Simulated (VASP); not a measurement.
**HfFe3Si2 under several levels and settings**

Aim: see what HfFe3Si2 gives as the level of theory, the job and the settings change. The steps: relaxation of the start cell, second relaxation, reference run, density, ELF and potential (BLYP), optical spectrum (M06-L + D2, cell compressed), changed input and total energy, forces and stress (MS2, through ASE), changed input. The cell is invented: it takes the structure of a Materials Project entry for FeGe (space group 191 there), with some of its atoms replaced by other elements, volume scaled by an estimate. It may not be a known or stable phase. Left out of this account: 3 further runs (ase eos and density of states: it ended without a result to show; orbitals: starting orbitals for a run that is left out).

Calculated with VASP 6.6.1; PBE, spin-polarised from a ferromagnetic start; plane waves and PAW (Hf_pv, Fe, Si), in the first sound run; inputs show where later runs differ.

Report form: the programs' logs are mostly left out.

**1. Starting point**

Before any relaxation, the start is as follows. It takes space group P6/mmm (No. 191, hexagonal). The conventional cell has a = 4.742 Å, b = 4.742 Å, c = 3.905 Å, α = 90.00°, β = 90.00°, γ = 120.00°. Hf has 6 Fe at 2.37 Å nearest. Fe has 4 Fe at 2.37 Å and 2 Hf at 2.37 Å and 4 Si at 2.38 Å nearest. Nearest to Si lie 6 Fe at 2.38 Å. It derives from FeGe. it takes the structure of a Materials Project entry for FeGe (space group 191 there), with some of its atoms replaced by other elements, volume scaled by an estimate. Farther neighbours are not listed.

Coordinates:

```xyz
6
Lattice="4.7419 0.0000 0.0000 -2.3710 4.1066 0.0000 0.0000 0.0000 3.9052" Properties=species:S:1:pos:R:3 pbc="T T T"
Hf    0.0000    0.0000    0.0000
Fe    2.3710    0.0000    0.0000
Fe    1.1855    2.0533    0.0000
Fe   -1.1855    2.0533    0.0000
Si    0.0000    2.7378    1.9526
Si    2.3710    1.3689    1.9526
```

**2. Relaxation of the start cell**

The start need not lie at this functional's minimum. ISIF = 3 frees volume, shape and positions, and EDIFFG sets the threshold on forces and stress at which the search stops. PBE, the usual starting point, adds the gradient of the density.

INCAR

```
SYSTEM = HfFe3Si2
PREC = Accurate
ENCUT = 400
EDIFF = 1E-06
NELM = 100
ISMEAR = -1
SIGMA = 0.05
LREAL = .FALSE.
ALGO = Normal
GGA = PE
ISPIN = 2
MAGMOM = 0 3 3 3 0 0
LMAXMIX = 4
LORBIT = 11
LWAVE = .FALSE.
LCHARG = .FALSE.
KPAR = 2
IBRION = 2
NSW = 60
ISIF = 3
EDIFFG = -0.01
```

POSCAR

```
HfFe3Si2
1.0
    4.7419430000      0.0000000000      0.0000000000
   -2.3709710000      4.1066430000      0.0000000000
    0.0000000000      0.0000000000      3.9052140000
Hf Fe Si
1 3 2
Direct
    0.0000000000      0.0000000000      0.0000000000
    0.5000000000      0.0000000000      0.0000000000
    0.5000000000      0.5000000000      0.0000000000
    0.0000000000      0.5000000000      0.0000000000
    0.3333333300      0.6666666700      0.5000000000
    0.6666666700      0.3333333300      0.5000000000
```

KPOINTS

```
Automatic mesh
0
Gamma
7 7 7
0 0 0
```

The projector-augmented-wave data sets are Hf_pv, Fe and Si (PBE family, release 64).

Run with:

```console
$ mpirun -np 2 vasp_std
```

It took 5.1 min on 2 MPI ranks of AMD EPYC 9R14 (Zen 4), shared host; peak memory 0.46 GiB; 10 min of CPU time.

The moments of the start collapse, so the state is non-magnetic; other starts or orders were not tried. LASPH is off, so gradient terms of the non-spherical density inside the spheres are left out; for open d or f shells this can shift gaps and moments. Harder data sets than Hf_pv exist (the GW ones), and pressures, volumes and forces can shift noticeably with them. After so large a change of volume the plane waves of the start cell no longer fit, so the final stress carries a basis-set error. The run keeps the 24 symmetry operations of its start, so it cannot find a distortion of lower symmetry.

Relaxation path:

```csv
step,energy less that of the first step (eV),largest force (eV/Å),pressure (GPa),volume (Å³)
1,0.0000,0.0000,24.39,76.05
2,0.0669,0.0000,-21.39,98.68
3,-0.8754,0.0000,-5.04,85.88
4,-0.8770,0.0000,-6.02,86.41
5,-1.1715,0.0000,-0.75,83.18
6,-1.1717,0.0000,-0.97,83.27
7,-1.1716,0.0000,-0.88,83.34
8,-1.1729,0.0000,0.50,82.61
9,-1.1734,0.0000,0.02,82.83
```

| conventional cell, symmetrised | before | after | change |
| --- | --- | --- | --- |
| a (Å) | 4.742 | 5.121 | +8.0 % |
| b (Å) | 4.742 | 5.121 | +8.0 % |
| c (Å) | 3.905 | 3.648 | -6.6 % |
| volume (Å³/atom) | 12.67 | 13.81 | +8.9 % |

The relaxed structure:

```xyz
6
Lattice="5.1207 0.0000 0.0000 -2.5604 4.4347 0.0000 0.0000 0.0000 3.6476" Properties=species:S:1:pos:R:3 pbc="T T T"
Hf    0.0000    0.0000    0.0000
Fe    2.5604    0.0000    0.0000
Fe    1.2802    2.2173    0.0000
Fe   -1.2802    2.2173    0.0000
Si    0.0000    2.9565    1.8238
Si    2.5604    1.4782    1.8238
```

This step gave:

- electrons: 42
- bands: 30
- irreducible k points: 32
- symmetry operations: 24
- free energy (TOTEN): -46.58 eV
- energy at zero smearing: -46.54 eV
- Fermi energy: 6.982 eV
- pressure: 0.02048 GPa
- moment of the cell, from the last line of the log: 0 μB
- metallic: yes
- SCF cycles over all ionic steps: 114

Spin moment in the PAW sphere by atom:

| atom | spin moment in the PAW sphere (μB) |
| --- | --- |
| Hf1 | 0.0000 |
| Fe2 | 0.0010 |
| Fe3 | 0.0010 |
| Fe4 | 0.0010 |
| Si5 | 0.0000 |
| Si6 | 0.0000 |

It ends with forces that vanish by symmetry and a pressure of 0.02 GPa.

**3. Second relaxation**

The basis stayed that of the start cell while the cell moved. A rerun from the cell reached resets it; the error of the finite cutoff stays. The mesh changes with the cell too.

INCAR is that of step 2.

POSCAR, as its differences from that of step 2:

```diff
@@ -2,5 +2,5 @@
 1.0
-    4.7419430000      0.0000000000      0.0000000000
-   -2.3709710000      4.1066430000      0.0000000000
-    0.0000000000      0.0000000000      3.9052140000
+    5.1207326134      0.0000000461      0.0000000000
+   -2.5603657268      4.4346843805      0.0000000000
+    0.0000000000      0.0000000000      3.6476494314
 Hf Fe Si
```

KPOINTS

```
Automatic mesh
0
Gamma
6 6 7
0 0 0
```

Run with:

```console
$ mpirun -np 2 vasp_std
```

Run time: 2.1 min. Hardware: 2 MPI ranks; peak memory 0.45 GiB; 4.3 min of CPU time.

The magnetic state follows from one typed start and may not be the lowest.

Step by step:

| step | energy less that of the first step (eV) | largest force (eV/Å) | pressure (GPa) | volume (Å³) |
| --- | --- | --- | --- | --- |
| 1 | 0.0000 | 0.0000 | 1.18 | 82.83 |
| 2 | 0.0003 | 0.0000 | -1.36 | 84.06 |
| 3 | -0.0023 | 0.0000 | -0.02 | 83.43 |
| 4 | -0.0023 | 0.0000 | -0.04 | 83.44 |
| 5 | -0.0024 | 0.0000 | -0.05 | 83.43 |

| conventional cell, symmetrised | before | after | change |
| --- | --- | --- | --- |
| a (Å) | 5.121 | 5.128 | +0.2 % |
| b (Å) | 5.121 | 5.128 | +0.2 % |
| c (Å) | 3.648 | 3.663 | +0.4 % |
| volume (Å³/atom) | 13.81 | 13.91 | +0.7 % |

Final coordinates:

```
Hf Fe Si
1.0
     5.12844    0.00000    0.00000
    -2.56422    4.44136    0.00000
     0.00000    0.00000    3.66297
Hf Fe Si
1 3 2
Direct
  0.00000 0.00000 0.00000
  0.50000 0.00000 0.00000
  0.50000 0.50000 0.00000
  0.00000 0.50000 0.00000
  0.33333 0.66667 0.50000
  0.66667 0.33333 0.50000
```

This step gave:

| Property | Result |
| --- | --- |
| irreducible k points | 28 |
| free energy (TOTEN) | -46.67 eV |
| energy at zero smearing | -46.64 eV |
| Fermi energy | 7.025 eV |
| pressure | -0.04804 GPa |
| moment of the cell, from the last line of the log | 1.835 μB |
| SCF cycles over all ionic steps | 51 |

Spin moment in the PAW sphere by atom:

| atom | spin moment in the PAW sphere (μB) |
| --- | --- |
| Hf1 | -0.259 |
| Fe2 | 0.751 |
| Fe3 | 0.751 |
| Fe4 | 0.751 |
| Si5 | -0.027 |
| Si6 | -0.027 |

It ends with forces that vanish by symmetry and a pressure of -0.05 GPa.

**4. Reference run**

A single point writes out density, ELF and potential.

INCAR, as its differences from that of step 3:

```diff
@@ -15,7 +15,5 @@
 LWAVE = .FALSE.
-LCHARG = .FALSE.
-KPAR = 2
-IBRION = 2
-NSW = 60
-ISIF = 3
-EDIFFG = -0.01
+LCHARG = .TRUE.
+ISIF = 2
+LELF = .TRUE.
+LVHAR = .TRUE.
```

POSCAR, as its differences from that of step 3:

```diff
@@ -2,5 +2,5 @@
 1.0
-    5.1207326134      0.0000000461      0.0000000000
-   -2.5603657268      4.4346843805      0.0000000000
-    0.0000000000      0.0000000000      3.6476494314
+    5.1284355488      0.0000000472      0.0000000000
+   -2.5642171927      4.4413553171      0.0000000000
+    0.0000000000      0.0000000000      3.6629653432
 Hf Fe Si
```

KPOINTS is that of step 3.

Run with:

```console
$ mpirun -np 2 vasp_std
```

Wall time 52 s (2 MPI ranks); peak memory 0.33 GiB.

With spin, VASP writes an ELF for each channel.

Numbers from this step:

```yaml
electronic_steps: 20
energy_at_zero_smearing: -46.65 eV
pressure: -0.05533 GPa
```

Spin density in the ab plane at fractional z = 0.000, with atoms of Hf and Fe within 0.2 Å of it.

Ten even steps from '_' (0.0 e/Å³) to '@' (1.1 e/Å³), each cell a mean:
```
__________::##**..__________
__________..--..____________
____________________________
____________________________
......________....__________
##++..____..==##++..______--
@@--______::##@@==______::%%
--________::==--..______::==
____________________________
____________________________
________________..__________
____________..====..________
__________..**@@++..________
```
Columns run along a (5.1 Å), rows up along b (5.1 Å). Atoms in or near the plane, at fractional coordinates: Hf at (0.00, 0.00), Fe at (0.50, 0.00), Fe at (0.50, 0.50), Fe at (0.00, 0.50).

Electrostatic potential energy in the ab plane at fractional z = 0.000, with atoms of Hf and Fe within 0.2 Å of it. With pseudopotentials it is smooth inside the atoms' cores, unlike the true potential.

Ten even steps from '0' (-29 eV) to '9' (-1 eV), each cell a mean:
```
13687301478531
46897435898543
79998789998666
87899998788888
43589963358996
01489620148962
02697300269730
36996312699631
79997557999755
87788999999998
54569986569996
22468841248864
02478410158641
```
Columns run along a (5.1 Å; values clipped at the 3rd and 97th percentile), rows up along b (5.1 Å). Atoms in or near the plane, at fractional coordinates: Hf at (0.00, 0.00), Fe at (0.50, 0.00), Fe at (0.50, 0.50), Fe at (0.00, 0.50).

ELF of up spins in the ab plane at fractional z = 0.000, with atoms of Hf and Fe within 0.2 Å of it. It is the smooth field of the valence electrons, not physical close to the nuclei.

Ten even steps from '_' (0.00) to '@' (0.48), each cell a mean:
```
::%%**++++..____::++++##%%..
@@******==....::++##++##@@@@
++**####++====**####++++****
**++==++**++++++==****++++++
::..::==++==--....==**##**++
____::==++--______::++**--__
____--**==..______--**==..__
..--**##==..____--++++--..__
****##****==::==++**++==--==
++++==++********++==********
%%@@%%++**%%++------++%%**++
++**@@**++++..____::++++**@@
__==@@++**--______==**++@@::
```
Columns run along a (5.1 Å), rows up along b (5.1 Å). Atoms in or near the plane, at fractional coordinates: Hf at (0.00, 0.00), Fe at (0.50, 0.00), Fe at (0.50, 0.50), Fe at (0.00, 0.50).

In this run the pressure is -0.06 GPa, small enough to go on.

**5. Density, ELF and potential (BLYP)**

This step: BLYP, spin-polarised from a ferromagnetic start; plane waves and PAW (Hf_sv_GW, Fe_sv_GW, Si_GW); invented cell (VASP 6.6.1).

A single point writes out density, ELF and potential. BLYP comes from molecular chemistry and underbinds dense solids.

INCAR

```
SYSTEM = HfFe3Si2
PREC = Accurate
ENCUT = 510
EDIFF = 1E-06
NELM = 100
ISMEAR = 1
SIGMA = 0.1
LREAL = .FALSE.
ALGO = Normal
GGA = B5
ALDAX = 1
AGGAX = 1
AGGAC = 1
ALDAC = 0
ISPIN = 2
MAGMOM = 0 3 3 3 0 0
LMAXMIX = 4
LORBIT = 11
LWAVE = .FALSE.
LCHARG = .TRUE.
ISIF = 2
LELF = .TRUE.
LVHAR = .TRUE.
```

POSCAR is that of step 4.

KPOINTS is that of step 4.

Potentials, in the order of the species: Hf_sv_GW, Fe_sv_GW and Si_GW (PBE family, release 64).

Run with:

```console
$ mpirun -np 2 vasp_std
```

The job ended after 3.3 min (2 MPI ranks; peak memory 0.5 GiB).

The PAW data sets were made with PBE, which is usual practice but a small mismatch for other functionals. At this level the cell is under a pressure of 4.9 GPa, so at these settings it is away from equilibrium.

This step gave:

```
electronic steps                                  : 24
electrons                                         : 68
bands                                             : 46
free energy (TOTEN)                               : -46.82 eV
energy at zero smearing                           : -46.82 eV
Fermi energy                                      : 9.640 eV
pressure                                          : 4.932 GPa
moment of the cell, from the last line of the log : -1.685 μB
```

Spin moment in the PAW sphere by atom:

| atom | spin moment in the PAW sphere (μB) |
| --- | --- |
| Hf1 | 0.251 |
| Fe2 | -0.678 |
| Fe3 | -0.678 |
| Fe4 | -0.678 |
| Si5 | 0.025 |
| Si6 | 0.025 |

Spin density in the ab plane at fractional z = 0.000, with atoms of Hf and Fe within 0.2 Å of it.

Ten even steps from '0' (-1.1 e/Å³) to '9' (0.0 e/Å³), each cell a mean:
```
99999834899999
99999879999999
99999999999999
99999999999999
88999998899999
24899952599997
07999820699972
79999866899976
99999999999999
99999999999999
99999999899999
99999995699999
99999840599999
```
Columns run along a (5.1 Å), rows up along b (5.1 Å). Atoms in or near the plane, at fractional coordinates: Hf at (0.00, 0.00), Fe at (0.50, 0.00), Fe at (0.50, 0.50), Fe at (0.00, 0.50).

Valence density in the ab plane at fractional z = 0.000, with atoms of Hf and Fe within 0.2 Å of it. It is the smooth field of the valence electrons, not physical close to the nuclei.

Ten even steps from '_' (0 e/Å³) to '@' (24 e/Å³), each cell a mean:
```
..________::##**..______..::
__________....____________..
____________________________
____________________________
....__________....__________
##++________--##++________--
@@--______..%%@@--______..%%
::________::==::________..==
____________________________
____________________________
____________________________
....________..==--__________
::..______..**@@++________..
```
Columns run along a (5.1 Å), rows up along b (5.1 Å). Atoms in or near the plane, at fractional coordinates: Hf at (0.00, 0.00), Fe at (0.50, 0.00), Fe at (0.50, 0.50), Fe at (0.00, 0.50).

Electrostatic potential energy in the ab plane at fractional z = 0.000, with atoms of Hf and Fe within 0.2 Å of it. With pseudopotentials it is smooth inside the atoms' cores, unlike the true potential.

Values in eV, 13 rows by 14 columns, each cell a mean:
```
-70 -46 -17  -5 -11 -38 -66 -61 -30  -8  -7 -23 -54 -73
-38 -16  -5  -3 -10 -27 -35 -22  -7  -3  -7 -22 -44 -52
-10  -4  -2  -2  -4  -8  -7  -3  -2  -2  -6 -12 -18 -17
 -6  -8  -6  -3  -2  -2  -2  -5  -8  -7  -5  -5  -5  -5
-29 -33 -19  -5  -2  -3 -13 -30 -33 -18  -6  -2  -3 -13
-68 -56 -24  -5  -3 -15 -46 -68 -55 -23  -5  -3 -15 -45
-73 -45 -13  -3  -8 -34 -69 -73 -45 -13  -3  -8 -34 -69
-41 -16  -3  -2 -11 -35 -53 -42 -16  -3  -2 -12 -36 -53
-10  -4  -2  -3  -8 -16 -18  -9  -3  -1  -2  -7 -16 -17
 -7  -9  -9  -6  -4  -4  -3  -2  -3  -3  -2  -2  -4  -5
-28 -35 -26 -12  -4  -2  -5 -14 -18 -12  -4  -2  -4 -13
-64 -62 -40 -14  -4  -7 -27 -51 -48 -23  -6  -5 -17 -44
-75 -66 -35 -10  -7 -25 -61 -75 -54 -19  -6 -13 -41 -70
```
Columns run along a (5.1 Å; values clipped at the 3rd and 97th percentile), rows up along b (5.1 Å). Atoms in or near the plane, at fractional coordinates: Hf at (0.00, 0.00), Fe at (0.50, 0.00), Fe at (0.50, 0.50), Fe at (0.00, 0.50).

In this run the pressure is 4.93 GPa, with stress components up to 5.77 GPa and forces up to 0.000 eV/Å, so either the cell is not fully relaxed at these settings or the loop stopped before the stress settled.

(Continued in part 2 of 2.)

[Lines on the potential files, build, host, timing and source positions are cut from VASP's logs without a mark.]

[Logs are printed without paths, hosts, clocks, repeated set-up lines and the standing remarks that a program may print on its own settings, such as how far it seeks lower states.]

[Hosts, paths, dates, database ids (printed as entryN), source tags and the programs' standing remarks are cut or masked in the printed files.]

[A measured line is paired with the nearest computed mode of its activity, which favours agreement.]

[In band tables of VASP the shares of atoms and orbitals are scaled to a sum of 1 inside the atoms' spheres.]
